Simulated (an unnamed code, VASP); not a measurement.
# ZrSiTe in two plane-wave programs, part 2 of 2

Wanted: the spread between two codes on one cell, functional and k mesh.

VASP 6.6.1 and the unnamed code.

So far: The structure; the unnamed code: single point, PBE.

## 3. VASP: single point, PBE

Level of this step: PBE; plane waves and PAW (Te, Zr_sv, Si) (VASP).

The same cell, functional, mesh and smearing now go to VASP, with its own data sets and cutoff.

Lines of VASP's logs that name or quote its potential files are left out.

The input, INCAR:

```
SYSTEM = ZrSiTe
PREC = Normal
ENCUT = 300
EDIFF = 1E-06
NELM = 120
ISMEAR = 0
SIGMA = 0.05
LREAL = .FALSE.
ALGO = Fast
GGA = PE
NBANDS = 72
LORBIT = 11
LWAVE = .TRUE.
LCHARG = .TRUE.
IDIPOL = 3
LDIPOL = .TRUE.
DIPOL = 0.5 0.5 0.5
LVHAR = .TRUE.
LVACPOTAV = .TRUE.
LELF = .TRUE.
NEDOS = 1500
```

The input, POSCAR:

```
ZrSiTe
1.0
    3.6974000000      0.0000000000      0.0000000000
    0.0000000000      3.6974000000      0.0000000000
    0.0000000000      0.0000000000     31.3556616000
Te Zr Si
4 4 4
Direct
    0.5000000000      0.0000000000      0.2391912500
    0.0000000000      0.5000000000      0.4575780200
    0.5000000000      0.0000000000      0.5421538938
    0.0000000000      0.5000000000      0.7633127305
    0.0000000000      0.5000000000      0.2805216000
    0.5000000000      0.0000000000      0.4162476700
    0.0000000000      0.5000000000      0.5833777810
    0.5000000000      0.0000000000      0.7187887660
    0.0000000000      0.0000000000      0.3483846400
    0.5000000000      0.5000000000      0.3483846400
    0.0000000000      0.0000000000      0.6514249463
    0.5000000000      0.5000000000      0.6514249463
```

The input, KPOINTS:

```
Automatic mesh
0
Gamma
4 4 1
0 0 0
```

Potentials, in the order of the species: Te, Zr_sv and Si (PBE family, release 64).

Run with:

```
mpirun -np 2 vasp_std
```

Numbers of over 12 decimals in the logs are rounded to 6 here.

Output:

```text
[banner, memory and clock lines left out]
running    2 mpi-ranks, on    1 nodes
 distrk:  each k-point on    2 cores,    1 groups
 distr:  one band on    1 cores,    2 groups

 POSCAR found type information on POSCAR TeZrSi
 POSCAR found :  3 types and      12 ions
 LDA part: xc-table for (Slater+PW92), standard interpolation
 POSCAR, INCAR and KPOINTS ok, starting setup
 FFT: planning ... GRIDC
 FFT: planning ... GRID_SOFT
 FFT: planning ... GRID
 WAVECAR not read
 entering main loop
       N       E                     dE             d eps       ncg     rms          rms(c)
DAV:   1     0.479555501610E+03    0.47956E+03   -0.30098E+04   968   0.699E+02
DAV:   2    -0.321885406385E+02   -0.51174E+03   -0.49137E+03  1048   0.225E+02
DAV:   3    -0.768851688933E+02   -0.44697E+02   -0.44039E+02  1248   0.500E+01
DAV:   4    -0.825601048039E+02   -0.56749E+01   -0.56317E+01  1536   0.158E+01
DAV:   5    -0.827891288933E+02   -0.22902E+00   -0.22897E+00  1248   0.302E+00    0.276E+01
RMM:   6    -0.781740650243E+02    0.46151E+01   -0.82858E+00  1051   0.720E+00    0.118E+01
RMM:   7    -0.135737097171E+03   -0.57563E+02   -0.15241E+01  1309   0.503E+00    0.331E+01
RMM:   8    -0.784701597612E+02    0.57267E+02   -0.23618E+00  1236   0.279E+00    0.403E+00
RMM:   9    -0.784285144325E+02    0.41645E-01   -0.70717E-01  1309   0.177E+00    0.331E+00
RMM:  10    -0.779241476041E+02    0.50437E+00   -0.24445E-01  1232   0.120E+00    0.133E+00
RMM:  11    -0.779101489069E+02    0.13999E-01   -0.80328E-02  1392   0.661E-01    0.941E-01
RMM:  12    -0.778601372437E+02    0.50012E-01   -0.31040E-02  1447   0.403E-01    0.674E-01
RMM:  13    -0.778534267287E+02    0.67105E-02   -0.15641E-02  1404   0.285E-01    0.478E-01
RMM:  14    -0.778501320183E+02    0.32947E-02   -0.83798E-03  1383   0.243E-01    0.259E-01
[...]
RMM:  18    -0.778467702890E+02    0.25757E-03   -0.58596E-04  1453   0.557E-02    0.768E-02
RMM:  19    -0.778466940448E+02    0.76244E-04   -0.41117E-04  1462   0.439E-02    0.351E-02
RMM:  20    -0.778467655276E+02   -0.71483E-04   -0.17259E-04  1524   0.290E-02    0.183E-02
RMM:  21    -0.778468259366E+02   -0.60409E-04   -0.93797E-05  1406   0.211E-02    0.158E-02
RMM:  22    -0.778468417935E+02   -0.15857E-04   -0.52031E-05  1393   0.152E-02    0.127E-02
RMM:  23    -0.778468622781E+02   -0.20485E-04   -0.25607E-05  1277   0.106E-02    0.103E-02
RMM:  24    -0.778468742102E+02   -0.11932E-04   -0.13873E-05  1171   0.758E-03    0.937E-03
RMM:  25    -0.778468941499E+02   -0.19940E-04   -0.95679E-06  1225   0.692E-03    0.419E-03
WARNING in EDDRMM: call to ZHEGV failed, returncode =   6  3     17
RMM:  26    -0.778469073769E+02   -0.13227E-04   -0.63703E-06  1149   0.542E-03    0.804E-04
RMM:  27    -0.778469126891E+02   -0.53122E-05   -0.31067E-06   885   0.366E-03    0.172E-03
RMM:  28    -0.778469131703E+02   -0.48119E-06   -0.16749E-06   730   0.268E-03
|                                                                             |
|           W    W    AA    RRRRR   N    N  II  N    N   GGGG   !!!           |
|           W    W   A  A   R    R  NN   N  II  NN   N  G    G  !!!           |
|           W    W  A    A  R    R  N N  N  II  N N  N  G       !!!           |
|           W WW W  AAAAAA  RRRRR   N  N N  II  N  N N  G  GGG   !            |
|           WW  WW  A    A  R   R   N   NN  II  N   NN  G    G                |
|           W    W  A    A  R    R  N    N  II  N    N   GGGG   !!!           |
|                                                                             |
|     Did not find any points to average over, which means that no vacuum     |
|     field-free region was found. Please increase the size of  your cell     |
|     in the dimension of the dipole correction to obtain accurate            |
|     workfunction values.                                                    |
|                                                                             |

   1 F= -.77846913E+02 E0= -.77841239E+02  d E =-.113478E-01
 writing wavefunctions
```

Parts of OUTCAR (step 3):

```text
ion  position               nearest neighbor table
   1  0.500  0.000  0.239-   5 2.92   5 2.92   5 2.92   5 2.92
   2  0.000  0.500  0.458-   6 2.92   6 2.92   6 2.92   6 2.92
   3  0.500  0.000  0.542-   7 2.92   7 2.92   7 2.92   7 2.92
   4  0.000  0.500  0.763-   8 2.96   8 2.96   8 2.96   8 2.96
   5  0.000  0.500  0.281-   9 2.82  10 2.82   9 2.82  10 2.82   1 2.92   1 2.92   1 2.92   1 2.92

  LATTYP: Found a simple tetragonal cell.
 ALAT       =     3.6974000000
 C/A-ratio  =     8.4804623790

 Subroutine GETGRP returns: Found  8 space group operations
 (whereof  4 operations were pure point group operations)

The static configuration has the point symmetry C_2v.
 The point group associated with its full space group is C_4v.

 Found      6 irreducible k-points:

   k-points           NKPTS =      6   k-points in BZ     NKDIM =      6   number of bands    NBANDS=     72

   dimension x,y,z NGX =    16 NGY =   16 NGZ =  140
   dimension x,y,z NGXF=    32 NGYF=   32 NGZF=  280

   ENCUT  =  300.0 eV  22.05 Ry    4.70 a.u.   5.22  5.22 44.28*2*pi/ulx,y,z

   NELECT =      88.0000    total number of electrons

 k-points in reciprocal lattice and weights: Automatic mesh
   0.00000000  0.00000000  0.00000000       0.062
   0.25000000  0.00000000  0.00000000       0.250
   0.50000000  0.00000000  0.00000000       0.125
   0.25000000  0.25000000  0.00000000       0.250
   0.50000000  0.25000000  0.00000000       0.250
   0.50000000  0.50000000  0.00000000       0.062

 dipolmoment           0.000000      0.000000      0.003225 electrons x Angstroem

 average (electrostatic) potential at core
       1 -90.5873       2 -91.0384       3 -91.0558       4 -90.5254       5 -80.3658
       6 -80.4994       7 -80.5402       8 -80.3715       9 -85.6743      10 -85.6743
      11 -85.6672      12 -85.6672

 E-fermi :   3.1680

 k-point     1 :       0.0000    0.0000    0.0000
  band No.  band energies     occupation
    ...
     40       2.3709      2.00000
     41       2.5982      2.00000
     42       2.5982      2.00000
     43       2.7556      2.00000
     44       2.7556      2.00000
     45       4.4305      0.00000
     46       4.5553      0.00000
     47       4.5769      0.00000
     48       4.6589      0.00000
     49       5.1675      0.00000
    ...

 k-point     2 :       0.2500    0.0000    0.0000
  band No.  band energies     occupation
    ...
     40       2.2554      2.00000
     41       2.3140      2.00000
     42       2.4214      2.00000
     43       2.9087      2.00000
     44       3.0363      1.99981
     45       3.8323      0.00000
     46       4.3118      0.00000
     47       4.4065      0.00000
     48       4.4285      0.00000
     49       5.2725      0.00000
    ...

 k-point     3 :       0.5000    0.0000    0.0000
  band No.  band energies     occupation
    ...
     41       2.9731      2.00000
     42       2.9854      2.00000
     43       3.1363      1.63008
     44       3.1546      1.29616
     45       3.1828      0.67461
     46       3.1978      0.39955
     47       3.4370      0.00000
     48       3.4424      0.00000
     49       5.9369      0.00000
     50       5.9904      0.00000
    ...

  Total        1.5936691      1.5936691      0.5717708      0.0000000      0.0000000      0.0000000
  in kB        5.9566198      5.9566198      2.1370945      0.0000000      0.0000000      0.0000000
  external PRESSURE =       4.6834447 kB  Pullay stress =       0.0000000 kB

  energy-cutoff  :      300.00
  volume of cell :      428.66
      direct lattice vectors                 reciprocal lattice vectors
     3.697400000  0.000000000  0.000000000     0.270460323  0.000000000  0.000000000
     0.000000000  3.697400000  0.000000000     0.000000000  0.270460323  0.000000000
     0.000000000  0.000000000 31.355661600     0.000000000  0.000000000  0.031892167

 POSITION                                       TOTAL-FORCE (eV/Angst)
 -----------------------------------------------------------------------------------
      1.84870      0.00000      7.50000         0.000000      0.000000     -0.500390
      0.00000      1.84870     14.34766         0.000000      0.000000      0.027980
      1.84870      0.00000     16.99959         0.000000      0.000000      0.000633
      0.00000      1.84870     23.93418         0.000000      0.000000      0.001980
      0.00000      1.84870      8.79594         0.000000      0.000000      0.501967
      1.84870      0.00000     13.05172         0.000000      0.000000     -0.115922
      0.00000      1.84870     18.29220         0.000000      0.000000      0.016192
      1.84870      0.00000     22.53810         0.000000      0.000000      0.010322
      0.00000      0.00000     10.92383         0.000000      0.000000      0.012029
      1.84870      1.84870     10.92383         0.000000      0.000000      0.012029
      0.00000      0.00000     20.42586         0.000000      0.000000      0.016590
      1.84870      1.84870     20.42586         0.000000      0.000000      0.016590
 -----------------------------------------------------------------------------------
    total drift:                                0.000000      0.000000     -0.000265

  FREE ENERGIE OF THE ION-ELECTRON SYSTEM (eV)
  ---------------------------------------------------
  free  energy   TOTEN  =       -77.8469131703 eV

  energy  without entropy=      -77.8355653350  energy(sigma->0) =      -77.84123925

 vacuum level on the upper side and lower side of the slab         8.248         8.205

 total charge
# of ion       s       p       d       tot
------------------------------------------
    1        1.363   2.093   0.032   3.489
    2        1.365   2.074   0.043   3.481
    3        1.365   2.074   0.043   3.482
    4        1.367   2.066   0.030   3.463
    5        2.149   5.975   1.665   9.789
    6        2.149   5.975   1.674   9.799
    7        2.150   5.975   1.669   9.795
    8        2.148   5.974   1.642   9.764
    9        0.761   0.873   0.000   1.634
   10        0.761   0.873   0.000   1.634
   11        0.762   0.874   0.000   1.636
   12        0.762   0.874   0.000   1.636
--------------------------------------------------
tot         17.102  35.701   6.797  59.600

[... 3 further parts left out ...]
```

The gap is read on the k-mesh alone, so it is an upper bound where the band edges lie off the mesh. The gap is under twice the smearing width, so the edge states are partly filled and the run can't tell a small gap from a semimetal.

## 4. Comparison

Known differences besides the PAW data sets themselves: the data sets hold 128 valence electrons in the unnamed code (default PAW (the set named soft_2) files) and 88 in VASP; the cutoff is 420 eV in the unnamed code and 300 eV in VASP (PREC = Normal); VASP leaves aspherical gradient terms in its spheres out (LASPH is not set), the unnamed code keeps them. Total energies have different zeros and are not compared.

Forces on 10 of the 12 atoms, picked by the larger force of the two programs (eV/Å; atoms numbered as in POSCAR):

```
atom       unnamed x, y, z          VASP x, y, z
 Te1  0.000, 0.000, -0.487  0.000, 0.000, -0.500
 Te2   0.000, 0.000, 0.013   0.000, 0.000, 0.028
 Te3   0.000, 0.000, 0.015   0.000, 0.000, 0.001
 Zr5   0.000, 0.000, 0.501   0.000, 0.000, 0.502
 Zr6  0.000, 0.000, -0.119  0.000, 0.000, -0.116
 Zr7   0.000, 0.000, 0.018   0.000, 0.000, 0.016
 Si9   0.000, 0.000, 0.012   0.000, 0.000, 0.012
Si10   0.000, 0.000, 0.012   0.000, 0.000, 0.012
Si11   0.000, 0.000, 0.017   0.000, 0.000, 0.017
Si12   0.000, 0.000, 0.017   0.000, 0.000, 0.017
```

The forces differ by 4.8 meV/Å r.m.s., which is 4.0 % of the r.m.s. force of 0.12 eV/Å (both taken over all components).

## 5. Results

| Item | Value |
| --- | --- |
| r.m.s. force difference (single point, PBE) | 4.8 meV/Å |

What this shows: The r.m.s. force difference is 4.8 meV/Å (single point, PBE), within the 12 meV/Å picked in this series as the mark of a large difference. Differences of this kind measure data sets and numerical settings, not the functional's error against experiment.

[Lines on the potential files, build, host, timing and source positions are cut from VASP's logs without a mark.]

[Logs are printed without paths, hosts, clocks, repeated set-up lines and the standing remarks that a program may print on its own settings, such as how far it seeks lower states.]

[Hosts, paths, dates, database ids (printed as entryN), source tags and the programs' standing remarks are cut or masked in the printed files.]
